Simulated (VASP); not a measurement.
# GdIn (Pm-3m) in VASP: a series of runs, part 2 of 2

VASP 6.6.1. Earlier steps stand in the parts before.

**4. Single point, r2SCAN, collinear spin, ferromagnetic start**

This run uses another cell than the first one, of 27.34 Å³/atom.

POSCAR

```
GdIn
1.0
    3.7956483738      0.0000000000      0.0000000000
    0.0000000000      3.7956483738      0.0000000000
    0.0000000000      0.0000000000      3.7956483738
Gd In
1 1
Direct
    0.0000000000      0.0000000000      0.0000000000
    0.5000000000      0.5000000000      0.5000000000
```

INCAR.step1

```
PREC = Accurate
ENCUT = 520
ISMEAR = -1
SIGMA = 0.1
LREAL = False
LASPH = True
NELM = 150
ISPIN = 2
MAGMOM = 4.9 0
LMAXMIX = 6
NBANDS = 26
GGA = PE
ALGO = Normal
EDIFF = 1E-4
LWAVE = True
LCHARG = False
```

INCAR.step2

```
PREC = Accurate
ENCUT = 520
EDIFF = 1E-6
ISMEAR = -1
SIGMA = 0.1
LREAL = False
LASPH = True
NELM = 150
ALGO = Normal
ISIF = 2
LWAVE = False
LCHARG = False
ISPIN = 2
MAGMOM = 4.9 0
LORBIT = 11
LMAXMIX = 6
METAGGA = R2SCAN
LMIXTAU = True
NBANDS = 26
ISTART = 1
```

KPOINTS

```
regular mesh
0
Gamma
  8 8 8
```

Potentials or basis: VASP PAW PBE potentials, release 64 (Gd, In_d).

Started as:

```bash
$ cat potpaw_PBE.64/Gd/POTCAR potpaw_PBE.64/In_d/POTCAR > POTCAR
$ cp INCAR.step1 INCAR
$ mpirun -np 1 vasp_std > vasp.out
$ cp INCAR.step2 INCAR
$ mpirun -np 1 vasp_std > vasp.out
```

OUTCAR:

```text
PREC = Accurate
   ENCUT = 520
   EDIFF = 1E-6
   ISMEAR = -1
   LREAL = False
   LASPH = True
   NELM = 150
   ISIF = 2
   ISPIN = 2
   LORBIT = 11
   METAGGA = R2SCAN
   ISTART = 1

 ion  position               nearest neighbor table
   1  0.000  0.000  0.000-   2 3.29   2 3.29   2 3.29   2 3.29   2 3.29   2 3.29   2 3.29   2 3.29

   2  0.500  0.500  0.500-   1 3.29   1 3.29   1 3.29   1 3.29   1 3.29   1 3.29   1 3.29   1 3.29

  LATTYP: Found a simple cubic cell.
 ALAT       =     3.7956483738

  Lattice vectors:

 A1 = (   3.7956483738,   0.0000000000,   0.0000000000)
 A2 = (   0.0000000000,   3.7956483738,   0.0000000000)
 A3 = (   0.0000000000,   0.0000000000,   3.7956483738)

Analysis of symmetry for initial positions (statically):
=====================================================================
 Subroutine PRICEL returns:
 Original cell was already a primitive cell.

 Routine SETGRP: Setting up the symmetry group for a
 simple cubic supercell.

 Subroutine GETGRP returns: Found 48 space group operations
 (whereof 48 operations were pure point group operations)
 out of a pool of 48 trial point group operations.

The static configuration has the point symmetry O_h .

Analysis of symmetry for dynamics (positions and initial velocities):
=====================================================================
 Subroutine PRICEL returns:
 Original cell was already a primitive cell.

 Routine SETGRP: Setting up the symmetry group for a
 simple cubic supercell.

 Subroutine GETGRP returns: Found 48 space group operations
 (whereof 48 operations were pure point group operations)
 out of a pool of 48 trial point group operations.

The dynamic configuration has the point symmetry O_h .

Analysis of structural, dynamic, and magnetic symmetry:
=====================================================================
 Subroutine PRICEL returns:
[... 144 lines left out ...]
   NGX = 15   NGY = 15   NGZ = 15

 number of electron      30.9999980 magnetization       7.5140068

 Free energy of the ion-electron system (eV)
  ---------------------------------------------------
  ext. energy  EPLUGINS =         0.00000000
  ---------------------------------------------------
  free energy    TOTEN  =       -64.81872143 eV

  energy without entropy =      -64.77718398  energy(sigma->0) =      -64.79795270

 E-fermi :   5.7252     XC(G=0): -11.2585

 val. band max:        5.7234676970   @ k =   0.3750   0.3750   0.0000
 cond. band min:       5.7791226411   @ k =   0.1250   0.0000   0.0000
 fundamental gap:      0.0556549441
 Fermi energy:         5.7252093659

 spin component 1

 k-point     1 :       0.0000    0.0000    0.0000
  band No.  band energies     occupation
      1     -41.7569      1.00000
      2     -18.3436      1.00000
      3     -18.3436      1.00000
      4     -18.3436      1.00000
      5      -9.2615      1.00000
      6      -9.2615      1.00000
[... 685 lines left out ...]
     25      11.6526      0.00000
     26      13.0388      0.00000

 [... further k-points ...]

 spin component 2

 k-point     1 :       0.0000    0.0000    0.0000
  band No.  band energies     occupation
      1     -37.8806      1.00000
      2     -15.5944      1.00000
      3     -15.5944      1.00000
      4     -15.5944      1.00000
      5      -9.2787      1.00000
      6      -9.2787      1.00000
[... 685 lines left out ...]
     25      13.1642      0.00000
     26      13.8687      0.00000

 [... further k-points ...]
[... 5 lines left out ...]
  --------------------------------------------------------------------------------------
  -------------------------------------------------------------------------------------
  Total       -0.0367171     -0.0367171     -0.0367171      0.0000000      0.0000000     -0.0000000
  in kB       -1.0757741     -1.0757741     -1.0757741      0.0000000      0.0000000     -0.0000000
  external PRESSURE =      -1.0757741 kB  Pullay stress =       0.0000000 kB

 VOLUME and BASIS-vectors are now :
 -----------------------------------------------------------------------------
  energy-cutoff  :      520.00
  volume of cell :       54.68
      direct lattice vectors                 reciprocal lattice vectors
     3.795648374  0.000000000  0.000000000     0.263459599  0.000000000  0.000000000
     0.000000000  3.795648374  0.000000000     0.000000000  0.263459599  0.000000000
     0.000000000  0.000000000  3.795648374     0.000000000  0.000000000  0.263459599

 POSITION                                       TOTAL-FORCE (eV/Angst)
 -----------------------------------------------------------------------------------
      0.00000      0.00000      0.00000         0.000000      0.000000      0.000000
      1.89782      1.89782      1.89782         0.000000      0.000000      0.000000
 -----------------------------------------------------------------------------------
    total drift:                                0.000000      0.000000      0.000000

  FREE ENERGIE OF THE ION-ELECTRON SYSTEM (eV)
  ---------------------------------------------------
  free  energy   TOTEN  =       -64.8187214295 eV

  energy  without entropy=      -64.7771839801  energy(sigma->0) =      -64.79795270

 total charge

# of ion       s       p       d       f       tot
--------------------------------------------------
    1        2.041   5.626   0.568   6.957  15.192
    2        0.929   0.772   9.820   0.000  11.521
--------------------------------------------------
tot          2.970   6.398  10.388   6.957  26.713

 magnetization (x)

# of ion       s       p       d       f       tot
--------------------------------------------------
    1       -0.002  -0.128   0.235   6.867   6.972
    2       -0.024  -0.048   0.012   0.000  -0.061
--------------------------------------------------
tot         -0.026  -0.177   0.247   6.867   6.911
```

Run time: 6 min. Hardware: 1 thread of Intel Xeon 8259CL, shared host; peak memory 0.23 GiB.

What came out:

```
Free energy                                           : -64.8187 eV
Pressure                                              : -0.1 GPa
Net moment                                            : 7.51 μB per cell
Site moments                                          : Gd +6.97; In -0.06 μB
Valence electrons inside the program's atomic spheres : Gd 15.19; In 11.52
```

Caveat: the PAW data sets were made with another functional, which shifts forces and pressure a little; spin-orbit coupling is left out, which moves the levels of the heavy elements; semilocal functionals describe open f shells poorly, which spoils levels, moments and volumes.

**5. Single point, r2SCAN, collinear spin, ferromagnetic start**

This run uses another cell than the first one, of 28.09 Å³/atom.

POSCAR

```
GdIn
1.0
    3.8300000000      0.0000000000      0.0000000000
    0.0000000000      3.8300000000      0.0000000000
    0.0000000000      0.0000000000      3.8300000000
Gd In
1 1
Direct
    0.0000000000      0.0000000000      0.0000000000
    0.5000000000      0.5000000000      0.5000000000
```

INCAR.step1

```
  ALGO = Normal
  EDIFF = 1E-4
  ENCUT = 520
  GGA = PE
  ISMEAR = -1
  ISPIN = 2
  LASPH = T
  LCHARG = F
  LMAXMIX = 6
  LREAL = F
  LWAVE = T
  MAGMOM = 4.9 0
  NBANDS = 26
  NELM = 150
  PREC = Accurate
  SIGMA = 0.1
```

INCAR.step2

```
  ALGO = Normal
  EDIFF = 1E-6
  ENCUT = 520
  ISIF = 2
  ISMEAR = -1
  ISPIN = 2
  ISTART = 1
  LASPH = T
  LCHARG = T
  LELF = T
  LMAXMIX = 6
  LMIXTAU = T
  LORBIT = 11
  LREAL = F
  LVHAR = T
  LWAVE = F
  MAGMOM = 4.9 0
  METAGGA = R2SCAN
  NBANDS = 26
  NELM = 150
  PREC = Accurate
  SIGMA = 0.1
```

KPOINTS

```
k-points
0
Gamma
  8 8 8
```

Potentials or basis: VASP PAW PBE potentials, release 64 (Gd, In_d).

Started as:

```bash
$ cat potpaw_PBE.64/Gd/POTCAR potpaw_PBE.64/In_d/POTCAR > POTCAR
$ cp INCAR.step1 INCAR
$ mpirun -np 1 vasp_std > vasp.out
$ cp INCAR.step2 INCAR
$ mpirun -np 1 vasp_std > vasp.out
```

OUTCAR:

```text
EDIFF = 1E-6
   ENCUT = 520
   ISIF = 2
   ISMEAR = -1
   ISPIN = 2
   ISTART = 1
   LASPH = T
   LORBIT = 11
   LREAL = F
   METAGGA = R2SCAN
   NELM = 150
   PREC = Accurate

 ion  position               nearest neighbor table
   1  0.000  0.000  0.000-   2 3.32   2 3.32   2 3.32   2 3.32   2 3.32   2 3.32   2 3.32   2 3.32

   2  0.500  0.500  0.500-   1 3.32   1 3.32   1 3.32   1 3.32   1 3.32   1 3.32   1 3.32   1 3.32

  LATTYP: Found a simple cubic cell.
 ALAT       =     3.8300000000

  Lattice vectors:

 A1 = (   3.8300000000,   0.0000000000,   0.0000000000)
 A2 = (   0.0000000000,   3.8300000000,   0.0000000000)
 A3 = (   0.0000000000,   0.0000000000,   3.8300000000)

Analysis of symmetry for initial positions (statically):
=====================================================================
 Subroutine PRICEL returns:
 Original cell was already a primitive cell.

 Routine SETGRP: Setting up the symmetry group for a
 simple cubic supercell.

[... 888 lines left out ...]
 k-point     1 :       0.0000    0.0000    0.0000
  band No.  band energies     occupation
      1     -38.1582      1.00000
      2     -15.8709      1.00000
      3     -15.8709      1.00000
      4     -15.8709      1.00000
      5      -9.4675      1.00000
      6      -9.4675      1.00000
[... 685 lines left out ...]
     25      12.7469      0.00000
     26      13.4328      0.00000

 [... further k-points ...]
[... 5 lines left out ...]
  --------------------------------------------------------------------------------------
  -------------------------------------------------------------------------------------
  Total       -0.5637060     -0.5637060     -0.5637060     -0.0000000     -0.0000000      0.0000000
  in kB      -16.0755893    -16.0755893    -16.0755893     -0.0000000     -0.0000000      0.0000000
  external PRESSURE =     -16.0755893 kB  Pullay stress =       0.0000000 kB

 VOLUME and BASIS-vectors are now :
 -----------------------------------------------------------------------------
  energy-cutoff  :      520.00
  volume of cell :       56.18
      direct lattice vectors                 reciprocal lattice vectors
     3.830000000  0.000000000  0.000000000     0.261096606  0.000000000  0.000000000
     0.000000000  3.830000000  0.000000000     0.000000000  0.261096606  0.000000000
     0.000000000  0.000000000  3.830000000     0.000000000  0.000000000  0.261096606

 POSITION                                       TOTAL-FORCE (eV/Angst)
 -----------------------------------------------------------------------------------
      0.00000      0.00000      0.00000         0.000000      0.000000      0.000000
      1.91500      1.91500      1.91500         0.000000      0.000000      0.000000
 -----------------------------------------------------------------------------------
    total drift:                                0.000000      0.000000      0.000000

  FREE ENERGIE OF THE ION-ELECTRON SYSTEM (eV)
  ---------------------------------------------------
  free  energy   TOTEN  =       -64.8115126732 eV

  energy  without entropy=      -64.7701505012  energy(sigma->0) =      -64.79083159

 total charge

# of ion       s       p       d       f       tot
--------------------------------------------------
    1        2.041   5.624   0.556   6.958  15.178
    2        0.927   0.753   9.820   0.000  11.499
--------------------------------------------------
tot          2.967   6.377  10.375   6.958  26.677

 magnetization (x)

# of ion       s       p       d       f       tot
--------------------------------------------------
    1       -0.002  -0.129   0.236   6.869   6.974
    2       -0.023  -0.048   0.011   0.000  -0.060
--------------------------------------------------
tot         -0.025  -0.176   0.247   6.869   6.914
```

OUTCAR.step1:

```text
EDIFF = 1E-4
   ENCUT = 520
   GGA = PE
   ISMEAR = -1
   ISPIN = 2
   LASPH = T
[... 1632 lines left out ...]
 -----------------------------------------------------------------------------------
      0.00000      0.00000      0.00000         0.000000      0.000000      0.000000
      1.91500      1.91500      1.91500         0.000000      0.000000      0.000000
 -----------------------------------------------------------------------------------
    total drift:                                0.000000      0.000000      0.000000

  FREE ENERGIE OF THE ION-ELECTRON SYSTEM (eV)
  ---------------------------------------------------
  free  energy   TOTEN  =       -15.2923053604 eV

  energy  without entropy=      -15.2212074543  energy(sigma->0) =      -15.25675641
```

OSZICAR.step1:

```text
N       E                     dE             d eps       ncg     rms          rms(c)
DAV:   1     0.218152478742E+03    0.21815E+03   -0.12098E+04  4980   0.564E+03
DAV:   2     0.270931999395E+02   -0.19106E+03   -0.16804E+03  4598   0.444E+02
DAV:   3    -0.846211616852E+01   -0.35555E+02   -0.34309E+02  5216   0.155E+02
[... 10 lines left out ...]
DAV:  14    -0.152919791688E+02    0.23646E-03   -0.24148E-03  5318   0.120E+00    0.432E+00
DAV:  15    -0.152965069493E+02   -0.45278E-02   -0.77451E-03  5474   0.209E+00    0.242E+00
DAV:  16    -0.152944044090E+02    0.21025E-02   -0.12760E-03  5616   0.734E-01    0.179E+00
DAV:  17    -0.152921741646E+02    0.22302E-02   -0.39835E-03  4784   0.163E+00    0.633E-01
DAV:  18    -0.152923656310E+02   -0.19147E-03   -0.83191E-04  6024   0.361E-01    0.423E-01
DAV:  19    -0.152923053604E+02    0.60271E-04   -0.50491E-05  2670   0.121E-01
   1 F= -.15292305E+02 E0= -.15256756E+02  d E =-.710979E-01  mag=     7.2042
```

Run time: 5.8 min. Hardware: 1 thread of Intel Xeon 8259CL, shared host; peak memory 0.23 GiB.

What came out:

| Property | Result |
| --- | --- |
| Free energy | -64.8115 eV |
| Pressure | -1.6 GPa |
| Net moment | 7.53 μB per cell |
| Site moments | Gd +6.97; In -0.06 μB |
| Valence electrons inside the program's atomic spheres | Gd 15.18; In 11.50 |

Levels at points of the mesh, in eV from the Fermi level:
Spin up:
```tsv
k point	band 17	band 18	band 19	band 20	band 21	band 22
(0.00, 0.00, 0.00)	-5.97	-1.03	-1.03	3.10	3.10	3.10
(0.50, 0.00, 0.00)	-5.72	-4.55	-0.60	0.44	0.44	3.46
(0.50, 0.50, 0.00)	-5.46	-1.55	-1.55	-1.06	1.95	1.95
(0.50, 0.50, 0.50)	-2.76	-2.76	-2.76	-2.52	3.63	3.63
```
Spin down:
```
           k point  band 10  band 11  band 12  band 13  band 14  band 15
(0.00, 0.00, 0.00)    -8.16     0.57     0.57     1.01     1.01     1.01
(0.50, 0.00, 0.00)    -5.81    -3.81     1.02     1.06     1.06     1.15
(0.50, 0.50, 0.00)    -5.48    -1.30    -1.30     0.60     1.01     1.16
(0.50, 0.50, 0.50)    -3.00    -2.52    -2.52    -2.52     1.19     1.19
```

Caveat: the PAW data sets were made with another functional, which shifts forces and pressure a little; spin-orbit coupling is left out, which moves the levels of the heavy elements; semilocal functionals describe open f shells poorly, which spoils levels, moments and volumes.

**6. The runs side by side**

| cell | gap on the mesh (eV) | pressure (GPa) | moment (μB) |
| --- | --- | --- | --- |
| a = 3.725 Å, 2 atoms | none | 3.6 | 7.49 |
| a = 3.761 Å, 2 atoms | none | 1.6 | 7.50 |
| a = 3.796 Å, 2 atoms | none | -0.1 | 7.51 |
| a = 3.830 Å, 2 atoms | none | -1.6 | 7.53 |

Alike in all rows: task single point; level r2SCAN; potentials or basis VASP PAW PBE potentials, release 64 (Gd, In_d); spin collinear, ferromagnetic start; k mesh 8 × 8 × 8; cutoff (eV) 520; smearing fermi-dirac 0.1 eV.

Caveats: the PAW data sets were made with another functional, which shifts forces and pressure a little; spin-orbit coupling is left out, which moves the levels of the heavy elements; semilocal functionals describe open f shells poorly, which spoils levels, moments and volumes; the cell stands under pressure (at least some runs).

Absolute energies hang on the potentials; compare differences alone.

The gap in the log of VASP goes by the Fermi energy; the results here count the filled bands.